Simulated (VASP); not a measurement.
# Sr6Ti5CoO18 (a cell with a defect) in VASP: a series of runs

Aim: see how the results for Sr6Ti5CoO18 (a cell with a defect) move with the level of theory and the settings. Levels: PBEsol, HSE06. Tasks: single point.

All numbers are computed with VASP 6.6.1; they aren't measurements. Logs are shortened: lines on timing, memory, paths and dates and some standing lists are left out, and cuts for length are marked.

### Step 1. The structure

The cell holds a defect, 30 atoms: a = 11.710 Å, b = 5.520 Å, c = 7.807 Å, α = 90.00°, β = 90.00°, γ = 45.00°.

### Step 2. Single point, PBEsol, collinear spin, ferromagnetic start

Contents of INCAR:

```
PREC     = Accurate       # precision mode
ENCUT    = 450            # plane-wave cutoff, eV
EDIFF    = 1E-5           # SCF threshold, eV
ISMEAR   = 0              # smearing method
SIGMA    = 0.03           # smearing width, eV
LREAL    = Auto         
LASPH    = True           # aspherical terms in the spheres
NELM     = 120            # most SCF steps
ALGO     = Normal         # electronic algorithm
ISIF     = 2              # what is computed and relaxed
LWAVE    = False          # write WAVECAR
LCHARG   = False          # write CHGCAR
ISPIN    = 2              # spin polarisation
MAGMOM   = 1 0 0 0 0 0 0 0 0 0 0 0 0 0 0 0 0 0 0 0 0 0 0 0 0 0 0 0 0 0 # initial moments
LORBIT   = 11             # projections on sites
NUPDOWN  = 1              # fixed moment
LMAXMIX  = 4              # l up to which the mixer works
GGA      = PS             # functional
ISYM     = 0            
KPAR     = 4
```

Contents of KPOINTS:

```
Automatic mesh
0
Gamma
  2 4 2
```

Contents of POSCAR:

```
Sr6Ti5CoO18                             
1.0
   11.7100917069      0.0000000000      0.0000000000
    3.9033639023      3.9033639023      0.0000000000
    0.0000000000      0.0000000000      7.8067278046
  Co              Sr              Ti              O             
     1     6     5    18
Direct
     0.0009665880972957    0.9967730571197215    0.9993544998191374
     0.0001631012730696    0.4969337166331909    0.2445243978407552
     0.0005768343295301    0.4968650706501256    0.7544643641098837
     0.3291780438085860    0.4987747461399090    0.2468152198838945
     0.3266164861650537    0.5026783802618365    0.7525467816595849
     0.6718253333155688    0.4836157847535651    0.2463941835354863
     0.6733727302962805    0.4820088499391020    0.7523651409510305
     0.0000008730506709    0.9907502013130451    0.4966356622180302
     0.3314249962452164    0.9937730088615979    0.9994967769557228
     0.3338536842667613    0.9885758400138642    0.4997684224012616
     0.6696774903091925    0.9856113476398612    0.9992255407709427
     0.6660350077825637    0.9900061123207967    0.4996328094749085
     0.0013079279219485    0.0023073236844140    0.2457700378159023
     0.0014873387713254    0.0003962322053567    0.7581258417370482
     0.3321571124784504    0.0070663178304823    0.2494140002529537
     0.3324014713115156    0.0075045941395306    0.7520411469811058
     0.6695524746435725    0.0013669747176106    0.2492243046889317
     0.6703050833137063    0.0010262854453660    0.7519542425461585
     0.1634959849083984    0.0006223818628845    0.0008465044304018
     0.1671755673299211    0.0039982742980592    0.5016729566517745
     0.5018487421131084    0.0009421770642107    0.0009199512646884
     0.5002545568220353    0.0058348650030184    0.5007878325200167
     0.8402583730634929    0.9994445064812658    0.0016373194672961
     0.8340492778224725    0.0058314923232812    0.5001396233710648
     0.8383141424961446    0.4887447102356813    0.0001752500107640
     0.8347257759799480    0.5029445075286245    0.5010564946781190
     0.1620987621294031    0.5156087199078518    0.0007456332229394
     0.1680599790069193    0.5048096283898220    0.5007630989929377
     0.5001024928808994    0.5035583715952116    0.0003890374384230
     0.5017307680669444    0.5038575216407227    0.5004749243088442
```

Potentials or basis: VASP PAW PBE potentials, release 64 (Co, Sr_sv, Ti_sv, O).

On the command line:

```bash
$ cat potpaw_PBE.64/Co/POTCAR potpaw_PBE.64/Sr_sv/POTCAR potpaw_PBE.64/Ti_sv/POTCAR potpaw_PBE.64/O/POTCAR > POTCAR
$ mpirun -np 8 vasp_std > vasp.out
```

OUTCAR:

```text
PREC = Accurate
   ENCUT = 450
   EDIFF = 1E-5
   ISMEAR = 0
   LREAL = Auto
   LASPH = True
   NELM = 120
   ISIF = 2
   ISPIN = 2
   LORBIT = 11
   NUPDOWN = 1
   GGA = PS
   ISYM = 0

 ion  position               nearest neighbor table
   1  0.001  0.997  0.999-  23 1.87  27 1.88  14 1.88  19 1.92  25 1.92  13 1.92   5 3.31   7 3.33
                             4 3.33   6 3.34   2 3.35   3 3.36   3 3.36   2 3.36
   2  0.000  0.497  0.245-  25 2.71  19 2.72  13 2.72  23 2.73  17 2.74  27 2.74  15 2.75  26 2.77
                            20 2.78  13 2.80  24 2.82  28 2.83  11 3.34   9 3.34   1 3.35   8 3.36
   3  0.001  0.497  0.754-  25 2.72  19 2.73  14 2.73  18 2.74  16 2.75  27 2.75  23 2.75  26 2.76
                            20 2.76  14 2.79  24 2.81  28 2.81  11 3.34   9 3.34   1 3.36   1 3.36
   4  0.329  0.499  0.247-  15 2.69  27 2.70  13 2.72  28 2.72  21 2.73  19 2.74  22 2.76  29 2.79
                            20 2.80  17 2.82  15 2.83  30 2.84   1 3.33   8 3.35   9 3.36   9 3.38
   5  0.327  0.503  0.753-  16 2.69  14 2.69  27 2.70  28 2.70  19 2.75  21 2.76  22 2.76  20 2.77
                            29 2.81  16 2.84  30 2.85  18 2.85   1 3.31   9 3.36   8 3.36   9 3.37
   6  0.672  0.484  0.246-  17 2.68  23 2.69  24 2.72  29 2.73  13 2.73  25 2.75  30 2.76  21 2.78
                            26 2.81  15 2.81  17 2.84  22 2.85   1 3.34   8 3.35  11 3.36  11 3.37
   7  0.673  0.482  0.752-  18 2.68  24 2.71  23 2.71  14 2.72  29 2.75  25 2.75  30 2.75  26 2.78
                            21 2.81  16 2.82  22 2.84  18 2.84   1 3.33  11 3.36   8 3.36  11 3.38
   8  0.000  0.991  0.497-  24 1.89  28 1.90  13 1.96  26 2.00  20 2.01  14 2.04   6 3.35   4 3.35
                             2 3.36   7 3.36   5 3.36   3 3.39   2 3.42   3 3.45
   9  0.331  0.994  0.999-  29 1.91  16 1.93  19 1.94  15 1.95  21 2.02  27 2.04   3 3.34   2 3.34
[... 11 lines left out ...]
  17  0.670  0.001  0.249-  11 1.95  12 1.96   6 2.68   2 2.74   4 2.82   6 2.84
  18  0.670  0.001  0.752-  11 1.93  12 1.97   7 2.68   3 2.74   7 2.84   5 2.85
[... 10 lines left out ...]
  29  0.500  0.504  0.000-   9 1.91  11 2.02   6 2.73   7 2.75   4 2.79   5 2.81
  30  0.502  0.504  0.500-  10 1.89  12 2.01   7 2.75   6 2.76   4 2.84   5 2.85

IMPORTANT INFORMATION: All symmetrisations will be switched off!
NOSYMM: (Re-)initialisation of all symmetry stuff for point group C_1.

----------------------------------------------------------------------------------------

                                     Primitive cell

  volume of cell :     356.8358

  direct lattice vectors                    reciprocal lattice vectors
    11.710091707  0.000000000  0.000000000     0.085396428 -0.085396428  0.000000000
     3.903363902  3.903363902  0.000000000     0.000000000  0.256189283  0.000000000
     0.000000000  0.000000000  7.806727805     0.000000000  0.000000000  0.128094642

  length of vectors
    11.710091707  5.520190170  7.806727805     0.120768786  0.256189283  0.128094642

  position of ions in fractional coordinates (direct lattice)
     0.000966588  0.996773057  0.999354500
     0.000163101  0.496933717  0.244524398
[... 196 lines left out ...]
 fundamental gap:      0.0055703343
 Fermi energy:         4.0891496668

 spin component 1

 k-point     1 :       0.0000    0.0000    0.0000
  band No.  band energies     occupation
      1     -52.4445      1.00000
      2     -52.4423      1.00000
      3     -52.3387      1.00000
      4     -52.2494      1.00000
      5     -52.2477      1.00000
      6     -28.8735      1.00000
[... 1585 lines left out ...]
    129       7.3672      0.00000
    130       7.4011      0.00000
 Fermi energy:         4.1133743866

 spin component 2

 k-point     1 :       0.0000    0.0000    0.0000
  band No.  band energies     occupation
      1     -52.4570      1.00000
      2     -52.4551      1.00000
      3     -52.3489      1.00000
      4     -52.2524      1.00000
      5     -52.2506      1.00000
      6     -28.8869      1.00000
[... 1585 lines left out ...]
    129       7.3697      0.00000
    130       7.3984      0.00000
 [bands above 130 left out]

------------------------ aborting loop because EDIFF is reached ----------------------------------------

  FORCE on cell =-STRESS in cart. coord.  units (eV):
  Direction    XX          YY          ZZ          XY          YZ          ZX
  --------------------------------------------------------------------------------------
  -------------------------------------------------------------------------------------
  Total      -12.1387647    -12.5912557    -12.5648707      0.2686926      0.0819481      0.0996003
  in kB      -54.5025347    -56.5342000    -56.4157324      1.2064181      0.3679435      0.4472010
  external PRESSURE =     -55.8174890 kB  Pullay stress =       0.0000000 kB

 VOLUME and BASIS-vectors are now :
 -----------------------------------------------------------------------------
  energy-cutoff  :      450.00
  volume of cell :      356.84
      direct lattice vectors                 reciprocal lattice vectors
    11.710091707  0.000000000  0.000000000     0.085396428 -0.085396428  0.000000000
     3.903363902  3.903363902  0.000000000     0.000000000  0.256189283  0.000000000
     0.000000000  0.000000000  7.806727805     0.000000000  0.000000000  0.128094642

 POSITION                                       TOTAL-FORCE (eV/Angst)
 -----------------------------------------------------------------------------------
      3.90209      3.89077      7.80169         0.051918      0.069731      0.060636
      1.94162      1.93971      1.90894         0.010967     -0.002512      0.033537
      1.94620      1.93945      5.88990        -0.003151      0.003695     -0.040784
      5.80160      1.94690      1.92682        -0.015346      0.000256      0.020082
      5.78685      1.96214      5.87493         0.005760     -0.016281     -0.021347
      9.75486      1.88773      1.92353         0.008814     -0.000342      0.025455
[... 22 lines left out ...]
      7.82182      1.96557      0.00304        -0.014558     -0.012869      0.004565
      7.84205      1.96674      3.90707        -0.004205     -0.004877      0.002816
 -----------------------------------------------------------------------------------
    total drift:                               -0.002238      0.002734      0.004028

  FREE ENERGIE OF THE ION-ELECTRON SYSTEM (eV)
  ---------------------------------------------------
  free  energy   TOTEN  =      -244.0269869533 eV

  energy  without entropy=     -244.0190608634  energy(sigma->0) =     -244.02302391

 total charge

# of ion       s       p       d       tot
------------------------------------------
    1        0.434   0.712   7.128   8.274
    2        1.997   5.758   0.206   7.961
    3        1.997   5.757   0.206   7.960
    4        1.997   5.757   0.205   7.960
    5        1.997   5.757   0.206   7.961
    6        1.997   5.757   0.206   7.960
[... 22 lines left out ...]
   29        1.569   3.462   0.000   5.030
   30        1.571   3.470   0.000   5.040
--------------------------------------------------
tot         51.794 128.999  17.270 198.064

 magnetization (x)

# of ion       s       p       d       tot
------------------------------------------
    1        0.002   0.003   0.711   0.716
    2       -0.000   0.001   0.000   0.001
    3       -0.000   0.001   0.000   0.001
    4        0.000   0.000   0.000   0.001
    5        0.000   0.001   0.000   0.001
    6        0.000   0.000   0.000   0.001
[... 22 lines left out ...]
   29       -0.000   0.000   0.000   0.000
   30        0.000   0.002   0.000   0.002
--------------------------------------------------
tot          0.004   0.249   0.673   0.926
```

It took 8 min on 8 MPI ranks of AMD EPYC 9R45 (Zen 5), shared host; peak memory 0.63 GiB.

What came out:

| Item | Value |
| --- | --- |
| Free energy | -244.0270 eV |
| Largest force | 0.140 eV/Å |
| Net moment | 1.00 μB per cell |
| Site moments | Co +0.72; Sr +0.00; Ti -0.01, -0.00; O +0.02, +0.04, +0.01, +0.03, +0.00, +0.05 μB |
| Valence electrons inside the program's atomic spheres | Co 8.27; Sr 7.96; Ti 10.31, 10.30, 10.34; O 5.00, 4.99, 5.04, 5.03 |

Forces in eV/Å, atoms in the order of the input:
```
Co   0.052  0.070  0.061
Sr   0.011 -0.003  0.034
Sr  -0.003  0.004 -0.041
Sr  -0.015  0.000  0.020
Sr   0.006 -0.016 -0.021
Sr   0.009  0.000  0.025
Sr  -0.002 -0.009 -0.016
Ti   0.058  0.027 -0.002
Ti  -0.011  0.043  0.011
Ti   0.011  0.046  0.005
Ti   0.058  0.016  0.027
Ti   0.070 -0.004 -0.001
O   -0.009 -0.008  0.082
O   -0.024  0.008 -0.137
O    0.006 -0.017  0.010
O   -0.004 -0.021 -0.017
O   -0.009 -0.004  0.012
O   -0.024  0.011 -0.021
O    0.010  0.004 -0.015
O    0.027  0.006 -0.009
O   -0.024 -0.011 -0.015
O    0.001 -0.001 -0.002
O   -0.071 -0.022 -0.015
O   -0.068 -0.007  0.013
O   -0.006 -0.004  0.006
O    0.005  0.029  0.002
O   -0.027 -0.047  0.006
O   -0.008 -0.070 -0.010
O   -0.015 -0.013  0.005
O   -0.004 -0.005  0.003
```

Caveat: the k mesh is coarse (spacing up to 0.40 Å⁻¹), so the values aren't converged; the cutoff is under 1.25 times the usual one of these potentials, so pressure, stress and relaxed cells hold a basis-set (Pulay) error; the PAW data sets were made with another functional, which shifts forces and pressure a little; the total moment is fixed, so each spin has its own Fermi level.

### Step 3. Single point, HSE06, collinear spin, ferromagnetic start

POSCAR is that of step 2.

Contents of INCAR.step1:

```
PREC     = Accurate       # precision mode
ENCUT    = 450            # plane-wave cutoff, eV
EDIFF    = 1E-5           # SCF threshold, eV
ISMEAR   = 0              # smearing method
SIGMA    = 0.03           # smearing width, eV
LREAL    = Auto         
LASPH    = True           # aspherical terms in the spheres
NELM     = 70             # most SCF steps
ALGO     = Normal         # electronic algorithm
ISIF     = 2              # what is computed and relaxed
LWAVE    = True           # write WAVECAR
LCHARG   = False          # write CHGCAR
ISPIN    = 2              # spin polarisation
MAGMOM   = 1 0 0 0 0 0 0 0 0 0 0 0 0 0 0 0 0 0 0 0 0 0 0 0 0 0 0 0 0 0 # initial moments
LORBIT   = 11             # projections on sites
NUPDOWN  = 1              # fixed moment
LMAXMIX  = 4              # l up to which the mixer works
ISYM     = -1           
TIME     = 0.4          
NKRED    = 2            
GGA      = PE             # functional
KPAR     = 2
```

Contents of INCAR.step2:

```
PREC     = Accurate       # precision mode
ENCUT    = 450            # plane-wave cutoff, eV
EDIFF    = 1E-4           # SCF threshold, eV
ISMEAR   = 0              # smearing method
SIGMA    = 0.03           # smearing width, eV
LREAL    = Auto         
LASPH    = True           # aspherical terms in the spheres
NELM     = 70             # most SCF steps
ALGO     = Damped         # electronic algorithm
ISIF     = 2              # what is computed and relaxed
LWAVE    = False          # write WAVECAR
LCHARG   = False          # write CHGCAR
ISPIN    = 2              # spin polarisation
MAGMOM   = 1 0 0 0 0 0 0 0 0 0 0 0 0 0 0 0 0 0 0 0 0 0 0 0 0 0 0 0 0 0 # initial moments
LORBIT   = 11             # projections on sites
NUPDOWN  = 1              # fixed moment
LMAXMIX  = 4              # l up to which the mixer works
GGA      = PE             # functional
LHFCALC  = True           # exact exchange
HFSCREEN = 0.2            # screening, 1/A
PRECFOCK = Fast         
ISYM     = -1           
TIME     = 0.4          
NKRED    = 2            
ISTART   = 1            
KPAR     = 2
```

Contents of KPOINTS:

```
Automatic mesh
0
Gamma
  2 2 2
```

Potentials or basis: VASP PAW PBE potentials, release 64 (Co, Sr_sv, Ti_sv, O).

On the command line:

```bash
$ cat potpaw_PBE.64/Co/POTCAR potpaw_PBE.64/Sr_sv/POTCAR potpaw_PBE.64/Ti_sv/POTCAR potpaw_PBE.64/O/POTCAR > POTCAR
$ cp INCAR.step1 INCAR
$ mpirun -np 8 vasp_std > vasp.out
$ cp INCAR.step2 INCAR
$ mpirun -np 8 vasp_std > vasp.out
```

Run time: 30 min. Hardware: 8 MPI ranks of AMD EPYC 9R45 (Zen 5), shared host; peak memory 0.88 GiB.

Results (log left out):

```yaml
Free_energy: -285.6617 eV
Largest_force: 0.198 eV/Å
Net_moment: 1.00 μB per cell
Site_moments: Co +0.95; Sr -0.00, +0.00; Ti -0.01, -0.00; O -0.00, +0.00, +0.01, +0.02 μB
Valence_electrons_inside_the_program's_atomic_spheres: Co 8.19; Sr 8.01; Ti 10.17, 10.16, 10.20; O 5.06, 5.05, 5.11, 5.07, 5.10, 5.09
```

Forces on the atoms (eV/Å):
```
Co  -0.076 -0.032  0.013
Sr   0.014  0.002  0.051
Sr  -0.001  0.009 -0.055
Sr  -0.006  0.000  0.023
Sr   0.016 -0.017 -0.023
Sr   0.014  0.009  0.030
Sr   0.003 -0.003 -0.018
Ti   0.007  0.002 -0.018
Ti   0.037 -0.116 -0.006
Ti  -0.012 -0.004 -0.004
Ti  -0.123  0.076  0.011
Ti   0.009 -0.004 -0.011
O   -0.028 -0.019  0.195
O   -0.043  0.004 -0.138
O   -0.032 -0.036 -0.033
O   -0.045 -0.039  0.057
O   -0.040 -0.042 -0.027
O   -0.056 -0.026  0.052
O    0.099  0.023 -0.022
O    0.105 -0.029 -0.021
O    0.086 -0.035 -0.019
O    0.112 -0.042 -0.005
O    0.058 -0.061 -0.029
O    0.087 -0.048  0.004
O    0.027  0.077  0.008
O   -0.031  0.066 -0.006
O   -0.050  0.058  0.007
O   -0.051  0.063 -0.020
O   -0.031  0.082  0.004
O   -0.048  0.081  0.001
```

Caveat: the k mesh is coarse (spacing up to 0.80 Å⁻¹), so the values aren't converged, least of all with exact exchange; the cutoff is under 1.25 times the usual one of these potentials, so pressure, stress and relaxed cells hold a basis-set (Pulay) error; the PAW data sets were made with another functional, which shifts forces and pressure a little; the total moment is fixed, so each spin has its own Fermi level.
